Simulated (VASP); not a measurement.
# CaHN (Imm2) in VASP: further runs

The runs below take CaHN through single point, with r2SCAN.

Program: VASP 6.6.1. These are calculated values, not measurements. Logs are shortened: lines on timing, memory, paths and dates and some standing lists are left out, and cuts for length are marked.

## (1) Starting point

It takes space group Imm2 (No. 44, orthorhombic). The conventional cell has a = 3.511 Å, b = 3.628 Å, c = 5.635 Å, α = 90.00°, β = 90.00°, γ = 90.00°. Around Ca (site symmetry mm2) lie 5 N at 2.29 to 2.58 Å and 5 H at 2.32 to 2.57 Å. H (site symmetry mm2) has 1 N at 1.03 Å as nearest neighbours. N (site symmetry mm2) has 1 H at 1.03 Å as nearest neighbours.

The cell comes from a database or a generator and needn't be the stable form of this composition.

## (2) Single point, r2SCAN

Contents of POSCAR:

```
CaHN
1.0
    3.6278853000      0.0000000000      0.0000000000
    0.0000000000      3.5105880349      0.0000000000
    0.0000000000      0.0000000000      5.6349140219
Ca H N
2 2 2
Direct
    0.0000000000      0.0000000000      0.0518818047
    0.5000000000      0.5000000000      0.5518818047
    0.5000000000      0.5000000000      0.1402118036
    0.0000000000      0.0000000000      0.6402118036
    0.0000000000      0.0000000000      0.4579073917
    0.5000000000      0.5000000000      0.9579073917
```

Contents of INCAR.step1:

```
SYSTEM = CaHN
PREC = Accurate ; ENCUT = 520
ISMEAR = 0 ; SIGMA = 0.02
LREAL = .False. ; LASPH = .True.
NELM = 100 ; NBANDS = 25
GGA = PE ; ALGO = Normal
EDIFF = 1E-4 ; LWAVE = .True.
LCHARG = .False.
```

Contents of INCAR.step2:

```
SYSTEM = CaHN
PREC = Accurate ; ENCUT = 520
EDIFF = 1E-7 ; ISMEAR = 0
SIGMA = 0.02 ; LREAL = .False.
LASPH = .True. ; NELM = 100
ALGO = Normal ; ISIF = 2
LWAVE = .False. ; LCHARG = .False.
METAGGA = R2SCAN ; LMIXTAU = .True.
NBANDS = 25 ; ISTART = 1
```

Contents of KPOINTS:

```
regular mesh
0
Gamma
  6 6 4
  0 0 0
```

Potentials or basis: VASP PAW PBE potentials, release 64 (Ca_sv, H, N).

On the command line:

```bash
> cat potpaw_PBE.64/Ca_sv/POTCAR potpaw_PBE.64/H/POTCAR potpaw_PBE.64/N/POTCAR > POTCAR
> cp INCAR.step1 INCAR
> mpirun -np 1 vasp_std > vasp.out
> cp INCAR.step2 INCAR
> mpirun -np 1 vasp_std > vasp.out
```

OUTCAR:

```text
SYSTEM = CaHN
   PREC = Accurate
   ENCUT = 520
   EDIFF = 1E-7
   ISMEAR = 0
   LREAL = .False.
   LASPH = .True.
   NELM = 100
   ISIF = 2
   METAGGA = R2SCAN
   ISTART = 1

 ion  position               nearest neighbor table
   1  0.000  0.000  0.052-   5 2.29
   2  0.500  0.500  0.552-   6 2.29
   3  0.500  0.500  0.140-   6 1.03
   4  0.000  0.000  0.640-   5 1.03
   5  0.000  0.000  0.458-   4 1.03   1 2.29
   6  0.500  0.500  0.958-   3 1.03   2 2.29

  LATTYP: Found a simple orthorhombic cell.
 ALAT       =     3.5105880349
 B/A-ratio  =     1.0334124266
 C/A-ratio  =     1.6051197024

  Lattice vectors:

 A1 = (   0.0000000000,  -3.5105880349,   0.0000000000)
 A2 = (   3.6278853000,   0.0000000000,   0.0000000000)
 A3 = (   0.0000000000,   0.0000000000,   5.6349140219)

Analysis of symmetry for initial positions (statically):
=====================================================================
 Subroutine PRICEL returns following result:

  LATTYP: Found a body centered orthorhombic cell.
 ALAT       =     3.5105880349
 B/A-ratio  =     1.0334124266
 C/A-ratio  =     1.6051197024

  Lattice vectors:

 A1 = (   1.8139426500,  -1.7552940175,  -2.8174570110)
 A2 = (  -1.8139426500,   1.7552940175,  -2.8174570109)
 A3 = (   1.8139426500,   1.7552940175,   2.8174570109)

   2 primitive cells build up your supercell.

 Routine SETGRP: Setting up the symmetry group for a
 simple orthorhombic supercell.

 Subroutine GETGRP returns: Found  4 space group operations
 (whereof  4 operations were pure point group operations)
 out of a pool of  8 trial point group operations.

The static configuration has the point symmetry C_2v.

Analysis of symmetry for dynamics (positions and initial velocities):
=====================================================================
 Subroutine PRICEL returns following result:

  LATTYP: Found a body centered orthorhombic cell.
 ALAT       =     3.5105880349
 B/A-ratio  =     1.0334124266
 C/A-ratio  =     1.6051197024

  Lattice vectors:

 A1 = (   1.8139426500,  -1.7552940175,  -2.8174570110)
[... 103 lines left out ...]
   NGXF,Y,Z  is equivalent  to a cutoff of  25.66, 26.52, 24.78 a.u.
 SYSTEM =  CaHN
   PREC   = accura    normal or accurate (medium, high low for compatibility)
   ISTART =      1    job   : 0-new  1-cont  2-samecut
   ICHARG =      0    charge: 1-file 2-atom 10-const
   ISPIN  =      1    spin polarized calculation?
   LNONCOLLINEAR =      F non collinear calculations
   LSORBIT =      F    spin-orbit coupling
   LASPH  =      T    aspherical Exc in radial PAW
   ENCUT  =  520.0 eV  38.22 Ry    6.18 a.u.   6.75  6.53 10.48*2*pi/ulx,y,z
   NELM   =    100;   NELMIN=  2; NELMDL=  0     # of ELM steps
   EDIFF  = 0.1E-06   stopping-criterion for ELM
   LREAL  =      F    real-space projection
   EDIFFG = 0.1E-05   stopping-criterion for IOM
   NSW    =      0    number of steps for IOM
   IBRION =     -1    ionic relax: 0-MD 1-quasi-New 2-CG
   NFREE  =      0    steps in history (QN), initial steepest desc. (CG)
   ISIF   =      2    stress and relaxation
   ISYM   =      2    0-nonsym 1-usesym 2-fastsym
   POTIM  = 0.5000    time-step for ionic-motion
   TEBEG  =    0.0;   TEEND  =   0.0 temperature during run
   PSTRESS=    0.0 pullay stress
   NELECT =      32.0000    total number of electrons
   NUPDOWN=      -1.0000    fix difference up-down
   EMIN   =  10.00;   EMAX   =-10.00  energy-range for DOS
   EFERMI =   0.00;   METHOD = LEGACY
   ISMEAR =     0;   SIGMA  =   0.02  broadening in eV -4-tet -1-fermi 0-gaus
   EFERMI_NEDOS =   21; number of points for ismear=-14 and -15
   IALGO  =     38    algorithm
   IMIX   =      4    mixing-type and parameters
     AMIX     =   0.40;   BMIX     =  1.00
     AMIX_MAG =   1.60;   BMIX_MAG =  1.00
  volume/ion in A,a.u.               =      11.96        80.72
  Fermi-wavevector in a.u.,A,eV,Ry     =   1.250695  2.363470 21.282734  1.564237
  Thomas-Fermi vector in A             =   2.384677
   LORBIT       =      0    0 simple, 1 ext, 2 COOP (PROOUT), +10 PAW based schemes
   METAGGA = R2SCAN    functional components
   LHFCALC =     F    Hartree Fock is set to
   AEXX    =    0.0000 exact exchange contribution
   IVDW    =     0    specifies the selected vdW correction
   LEPSILON=     F    determine dielectric tensor
   LRPA    =     F    only Hartree local field effects (RPA)
 non-spin polarized calculation
 Gauss-broadening in eV      SIGMA  =   0.02
  energy-cutoff  :      520.00
  volume of cell :       71.77
 maximum number of plane-waves:      1952
 NGX is ok and might be reduce to    28
   NGX = 13   NGY = 13   NGZ = 21

 number of electron      32.0000002 magnetization

 Free energy of the ion-electron system (eV)
  ---------------------------------------------------
  ext. energy  EPLUGINS =         0.00000000
  ---------------------------------------------------
  free energy    TOTEN  =       -44.57042228 eV

  energy without entropy =      -44.57042228  energy(sigma->0) =      -44.57042228

 E-fermi :   2.6482     XC(G=0): -10.2991

 val. band max:        2.4512423862   @ k =   0.0000   0.0000   0.0000
 cond. band min:       5.1017326929   @ k =   0.0000   0.0000   0.0000
 fundamental gap:      2.6504903066
 Fermi energy:         2.6481752544

 k-point     1 :       0.0000    0.0000    0.0000
  band No.  band energies     occupation
      1     -38.2801      2.00000
      2     -38.2433      2.00000
      3     -18.7398      2.00000
      4     -18.4287      2.00000
      5     -18.3641      2.00000
      6     -18.3578      2.00000
[... 661 lines left out ...]
     24       9.8008      0.00000
     25      10.8442      0.00000

 [... further k-points ...]
[... 5 lines left out ...]
  --------------------------------------------------------------------------------------
  -------------------------------------------------------------------------------------
  Total       -1.9333416      0.1674811      0.4892504      0.0000000      0.0000000      0.0000000
  in kB      -43.1616930      3.7390019     10.9224753      0.0000000      0.0000000      0.0000000
  external PRESSURE =      -9.5000719 kB  Pullay stress =       0.0000000 kB

 VOLUME and BASIS-vectors are now :
 -----------------------------------------------------------------------------
  energy-cutoff  :      520.00
  volume of cell :       71.77
      direct lattice vectors                 reciprocal lattice vectors
     3.627885300  0.000000000  0.000000000     0.275642673  0.000000000  0.000000000
     0.000000000  3.510588035  0.000000000     0.000000000  0.284852563  0.000000000
     0.000000000  0.000000000  5.634914022     0.000000000  0.000000000  0.177464997

 POSITION                                       TOTAL-FORCE (eV/Angst)
 -----------------------------------------------------------------------------------
      0.00000      0.00000      0.29235         0.000000      0.000000     -0.054709
      1.81394      1.75529      3.10981        -0.000000     -0.000000     -0.054709
      1.81394      1.75529      0.79008         0.000000      0.000000      0.091589
      0.00000      0.00000      3.60754         0.000000      0.000000      0.091589
      0.00000      0.00000      2.58027         0.000000      0.000000     -0.036880
      1.81394      1.75529      5.39773         0.000000     -0.000000     -0.036880
 -----------------------------------------------------------------------------------
    total drift:                                0.000000      0.000000     -0.005161

  FREE ENERGIE OF THE ION-ELECTRON SYSTEM (eV)
  ---------------------------------------------------
  free  energy   TOTEN  =       -44.5704222771 eV

  energy  without entropy=      -44.5704222771  energy(sigma->0) =      -44.57042228
```

Wall time 3.1 min (1 thread of Intel Xeon Platinum 8559C (Emerald Rapids), shared host); peak memory 0.23 GiB.

What came out:

- Free energy: -44.5704 eV
- Pressure: -1.0 GPa
- Largest force: 0.092 eV/Å
- Band gap on the k mesh: 2.65 eV

Forces in eV/Å, atoms in the order of the input:
```
Ca   0.000  0.000 -0.055
Ca   0.000  0.000 -0.055
H    0.000  0.000  0.092
H    0.000  0.000  0.092
N    0.000  0.000 -0.037
N    0.000  0.000 -0.037
```

Caveat: the PAW data sets were made with another functional, which shifts forces and pressure a little. r2SCAN opens gaps a little over a GGA but as a rule still falls short of measured ones.

## (3) Single point, r2SCAN

This run uses another cell than the first one, of 11.70 Å³/atom, 0.978 times its volume.

Contents of POSCAR:

```
CaHN
1.0
    3.5222187379      0.0000000000      0.0000000000
    0.0000000000      3.5222187379      0.0000000000
    0.0000000000      0.0000000000      5.6580065117
Ca H N
2 2 2
Direct
    0.0000000000      0.0000000000      0.0522402284
    0.5000000000      0.5000000000      0.5522402284
    0.5000000000      0.5000000000      0.1397477049
    0.0000000000      0.0000000000      0.6397477049
    0.0000000000      0.0000000000      0.4580130667
    0.5000000000      0.5000000000      0.9580130667
```

Contents of INCAR.step1:

```
SYSTEM = CaHN
PREC     = Accurate       ! precision mode
ENCUT    = 520            ! plane-wave cutoff, eV
ISMEAR   = 0              ! smearing method
SIGMA    = 0.02           ! smearing width, eV
LREAL    = .FALSE.        ! projectors in reciprocal space
LASPH    = .TRUE.         ! aspherical terms in the spheres
NELM     = 100            ! most SCF steps
NBANDS   = 25             ! bands
GGA      = PE             ! functional
ALGO     = Normal         ! electronic algorithm
EDIFF    = 1E-4           ! SCF threshold, eV
LWAVE    = .TRUE.         ! write WAVECAR
LCHARG   = .FALSE.        ! write CHGCAR
```

Contents of INCAR.step2:

```
SYSTEM = CaHN
PREC     = Accurate       ! precision mode
ENCUT    = 520            ! plane-wave cutoff, eV
EDIFF    = 1E-6           ! SCF threshold, eV
ISMEAR   = 0              ! smearing method
SIGMA    = 0.02           ! smearing width, eV
LREAL    = .FALSE.        ! projectors in reciprocal space
LASPH    = .TRUE.         ! aspherical terms in the spheres
NELM     = 100            ! most SCF steps
ALGO     = Normal         ! electronic algorithm
ISIF     = 2              ! what is computed and relaxed
LWAVE    = .FALSE.        ! write WAVECAR
LCHARG   = .FALSE.        ! write CHGCAR
METAGGA  = R2SCAN         ! meta-GGA
LMIXTAU  = .TRUE.       
NBANDS   = 25             ! bands
ISTART   = 1
```

Contents of KPOINTS:

```
Automatic mesh
0
G
  6 6 4
  0 0 0
```

Potentials or basis: VASP PAW PBE potentials, release 64 (Ca_sv, H, N).

On the command line:

```bash
> cat potpaw_PBE.64/Ca_sv/POTCAR potpaw_PBE.64/H/POTCAR potpaw_PBE.64/N/POTCAR > POTCAR
> cp INCAR.step1 INCAR
> mpirun -np 1 vasp_std > vasp.out
> cp INCAR.step2 INCAR
> mpirun -np 1 vasp_std > vasp.out
```

OUTCAR:

```text
SYSTEM = CaHN
   PREC = Accurate
   ENCUT = 520
   EDIFF = 1E-6
   ISMEAR = 0
   LREAL = .FALSE.
   LASPH = .TRUE.
   NELM = 100
   ISIF = 2
   METAGGA = R2SCAN
   ISTART = 1

 ion  position               nearest neighbor table
   1  0.000  0.000  0.052-   5 2.30
   2  0.500  0.500  0.552-   6 2.30
   3  0.500  0.500  0.140-   6 1.03
   4  0.000  0.000  0.640-   5 1.03
   5  0.000  0.000  0.458-   4 1.03   1 2.30
   6  0.500  0.500  0.958-   3 1.03   2 2.30
[... 896 lines left out ...]
  --------------------------------------------------------------------------------------
  -------------------------------------------------------------------------------------
  Total        0.2031417      0.2031417      0.4761116      0.0000000      0.0000000      0.0000000
  in kB        4.6367485      4.6367485     10.8673406      0.0000000      0.0000000      0.0000000
  external PRESSURE =       6.7136125 kB  Pullay stress =       0.0000000 kB

 VOLUME and BASIS-vectors are now :
 -----------------------------------------------------------------------------
  energy-cutoff  :      520.00
  volume of cell :       70.19
      direct lattice vectors                 reciprocal lattice vectors
     3.522218738  0.000000000  0.000000000     0.283911953  0.000000000  0.000000000
     0.000000000  3.522218738  0.000000000     0.000000000  0.283911953  0.000000000
     0.000000000  0.000000000  5.658006512     0.000000000  0.000000000  0.176740694

 POSITION                                       TOTAL-FORCE (eV/Angst)
 -----------------------------------------------------------------------------------
      0.00000      0.00000      0.29558        -0.000000     -0.000000     -0.045297
      1.76111      1.76111      3.12458         0.000000      0.000000     -0.045297
      1.76111      1.76111      0.79069        -0.000000      0.000000      0.095924
      0.00000      0.00000      3.61970        -0.000000      0.000000      0.095924
      0.00000      0.00000      2.59144        -0.000000     -0.000000     -0.050627
      1.76111      1.76111      5.42044        -0.000000      0.000000     -0.050627
 -----------------------------------------------------------------------------------
    total drift:                                0.000000      0.000000     -0.003277

  FREE ENERGIE OF THE ION-ELECTRON SYSTEM (eV)
  ---------------------------------------------------
  free  energy   TOTEN  =       -44.5959863248 eV

  energy  without entropy=      -44.5959863248  energy(sigma->0) =      -44.59598632
```

OSZICAR.step1:

```text
N       E                     dE             d eps       ncg     rms          rms(c)
DAV:   1     0.280636240524E+03    0.28064E+03   -0.15132E+04  1500   0.124E+03
DAV:   2    -0.134084598538E+02   -0.29404E+03   -0.27868E+03  1676   0.362E+02
DAV:   3    -0.359236439194E+02   -0.22515E+02   -0.22270E+02  2473   0.903E+01
DAV:   4    -0.367593522608E+02   -0.83571E+00   -0.83418E+00  2069   0.155E+01
DAV:   5    -0.367748805132E+02   -0.15528E-01   -0.15527E-01  2253   0.199E+00    0.134E+01
DAV:   6    -0.317429194054E+02    0.50320E+01   -0.21240E+01  1985   0.223E+01    0.532E+00
DAV:   7    -0.317635332108E+02   -0.20614E-01   -0.19298E+00  1993   0.756E+00    0.345E+00
DAV:   8    -0.317467610636E+02    0.16772E-01   -0.45344E-01  1845   0.391E+00    0.107E+00
DAV:   9    -0.317209476550E+02    0.25813E-01   -0.10812E-01  2005   0.160E+00    0.394E-01
DAV:  10    -0.317228180949E+02   -0.18704E-02   -0.85627E-03  2057   0.506E-01    0.103E-01
DAV:  11    -0.317230968162E+02   -0.27872E-03   -0.37513E-03  1837   0.263E-01    0.884E-02
DAV:  12    -0.317230119362E+02    0.84880E-04   -0.43983E-04  1641   0.125E-01
   1 F= -.31723012E+02 E0= -.31723012E+02  d E =-.298901E-40
```

Wall time 98 s (1 thread of Intel Xeon Platinum 8559C (Emerald Rapids), shared host); peak memory 0.21 GiB.

What came out:

- Free energy: -44.5960 eV
- Pressure: 0.7 GPa
- Largest force: 0.096 eV/Å
- Band gap on the k mesh: 2.76 eV

Forces on the atoms (eV/Å):
```
Ca   0.000  0.000 -0.045
Ca   0.000  0.000 -0.045
H    0.000  0.000  0.096
H    0.000  0.000  0.096
N    0.000  0.000 -0.051
N    0.000  0.000 -0.051
```

Levels at points of the mesh, in eV from the valence-band top:
```
           k point  band 13  band 14  band 15  band 16  band 17  band 18  band 19  band 20
(0.00, 0.00, 0.00)    -0.15    -0.15     0.00     0.00     2.76     3.30     4.93     5.28
(0.50, 0.00, 0.00)    -2.25    -2.25    -0.80    -0.80     3.87     3.87     6.07     6.07
(0.50, 0.50, 0.00)    -1.57    -1.57    -1.08    -1.08     3.81     3.81     5.03     5.03
(0.00, 0.00, 0.50)    -0.12    -0.12    -0.12    -0.12     3.99     3.99     4.94     4.94
(0.50, 0.00, 0.50)    -2.03    -2.03    -0.85    -0.85     4.89     4.89     6.31     6.31
(0.50, 0.50, 0.50)    -1.40    -1.40    -1.40    -1.40     5.55     5.55     5.55     5.55
```

Caveat: the PAW data sets were made with another functional, which shifts forces and pressure a little. r2SCAN opens gaps a little over a GGA but as a rule still falls short of measured ones.
